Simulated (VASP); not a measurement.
# Rh: an input that fails (relaxed cell and band gap)

Rh, Fm-3m (no. 225), 1 atom in the cell.

INCAR:
```
SYSTEM = Rh
PREC     = Low            ! precision mode
ENCUT    = 200            ! plane-wave cutoff, eV
EDIFF    = 1E-7           ! SCF threshold, eV
ISMEAR   = 1              ! smearing method
SIGMA    = 0.1            ! smearing width, eV
LREAL    = .FALSE.        ! projectors in reciprocal space
LASPH    = .TRUE.         ! aspherical terms in the spheres
GGA_COMPAT= .FALSE.      
ALGO     = Normal         ! electronic algorithm
NELM     = 80             ! most SCF steps
ISIF     = 3              ! what is computed and relaxed
LWAVE    = .FALSE.        ! write WAVECAR
LCHARG   = .FALSE.        ! write CHGCAR
GGA      = PS             ! functional
IBRION   = 2              ! ionic algorithm
EDIFFG   = -0.005         ! ionic threshold
NSW      = 20             ! ionic steps
```

KPOINTS:
```
k-points
0
Gamma
  12 12 12
```

POSCAR:
```
Rh
1.0
    0.0000000000      1.8978500000      1.8978500000
    1.8978500000      0.0000000000      1.8978500000
    1.8978500000      1.8978500000      0.0000000000
Rh
1
Direct
    0.0000000000      0.0000000000      0.0000000000
```

Commands:
```
cat potpaw_PBE.64/Rh_pv/POTCAR > POTCAR
mpirun -np 1 vasp_std > vasp.out
```

VASP stops with:
```
Orbital orthonormalization failed in the inversion of matrix LAPACK: Routine ZPOTRF failed! kpoint: 1 spin: 1 Possible solutions for this issue are: - Please check whether the atoms are too close to each other. - Decreasing POTIM might help during relaxations or MDs. - Deleting CHGCAR or WAVECAR if incompatible with the structure. - Try calculating without symmetrizing (ISYM = 0 or ISYM = -1). ---
```

Cause: cell relaxed at a low cutoff.

Timing: the VASP run behind this lasted 2.4 s of wall time on one MPI rank of Intel Xeon Platinum 8259CL (Skylake/Cascade Lake). The host was shared with other jobs.
